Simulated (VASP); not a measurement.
## La2BrClO2: single point with PBEsol

The system is La2BrClO2.

```
CELL_PARAMETERS angstrom
4.08684 0.00000 0.00000
0.00000 4.08684 0.00000
0.00000 0.00000 7.13696
ATOMIC_POSITIONS crystal
Br 0.50000 0.50000 0.37224
Cl 0.00000 0.00000 0.64180
La 0.00000 0.00000 0.16395
La 0.50000 0.50000 0.82734
O 0.50000 0.00000 0.99733
O 0.00000 0.50000 0.99733
```

```
Program             : VASP 6.6.1
Task                : single point
Functional          : PBEsol
Potentials or basis : VASP PAW PBE potentials, release 64 (Br, Cl, La, O)
Cutoff              : 520 eV
k mesh              : 8 × 8 × 4
Occupations         : gaussian, width 0.05 eV
Spin                : no spin polarisation
```

| Quantity | Value |
| --- | --- |
| Pressure | -0.1 GPa |
| Largest force | 0.010 eV/Å |
| Band gap on the k mesh | 3.79 eV |

Forces on the atoms (eV/Å):
```
Br   0.000  0.000  0.002
Cl   0.000  0.000  0.000
La   0.000  0.000 -0.010
La   0.000  0.000  0.008
O    0.000  0.000  0.000
O    0.000  0.000  0.000
```

Levels at points of the mesh, in eV from the valence-band top:
```csv
k point,band 20,band 21,band 22,band 23,band 24,band 25,band 26,band 27,band 28,band 29
"(0.00, 0.00, 0.00)",-1.30,-1.30,-0.33,0.00,0.00,3.79,4.70,4.80,5.01,5.08
"(0.50, 0.00, 0.00)",-1.34,-1.26,-1.09,-0.64,-0.59,4.66,4.72,4.88,5.02,5.09
"(0.50, 0.50, 0.00)",-1.28,-1.07,-1.02,-0.60,-0.60,4.89,4.89,4.97,5.00,5.09
"(0.00, 0.00, 0.50)",-0.95,-0.68,-0.68,-0.35,-0.35,4.22,4.39,4.80,4.93,5.11
"(0.50, 0.00, 0.50)",-0.94,-0.88,-0.87,-0.53,-0.50,4.75,4.76,5.00,5.02,5.03
"(0.50, 0.50, 0.50)",-1.02,-0.77,-0.65,-0.65,-0.61,4.90,4.90,4.99,5.04,5.04
```

Wall time 94 s on 1 thread of AMD EPYC 9R45 96-Core Processor (Zen 5), on a shared host, peak memory 0.31 GiB.

Caveat: the PAW data sets were made with another functional, which shifts forces and pressure a little; spin-orbit coupling is left out, which moves the levels of the heavy elements. A k mesh can miss the band edges.
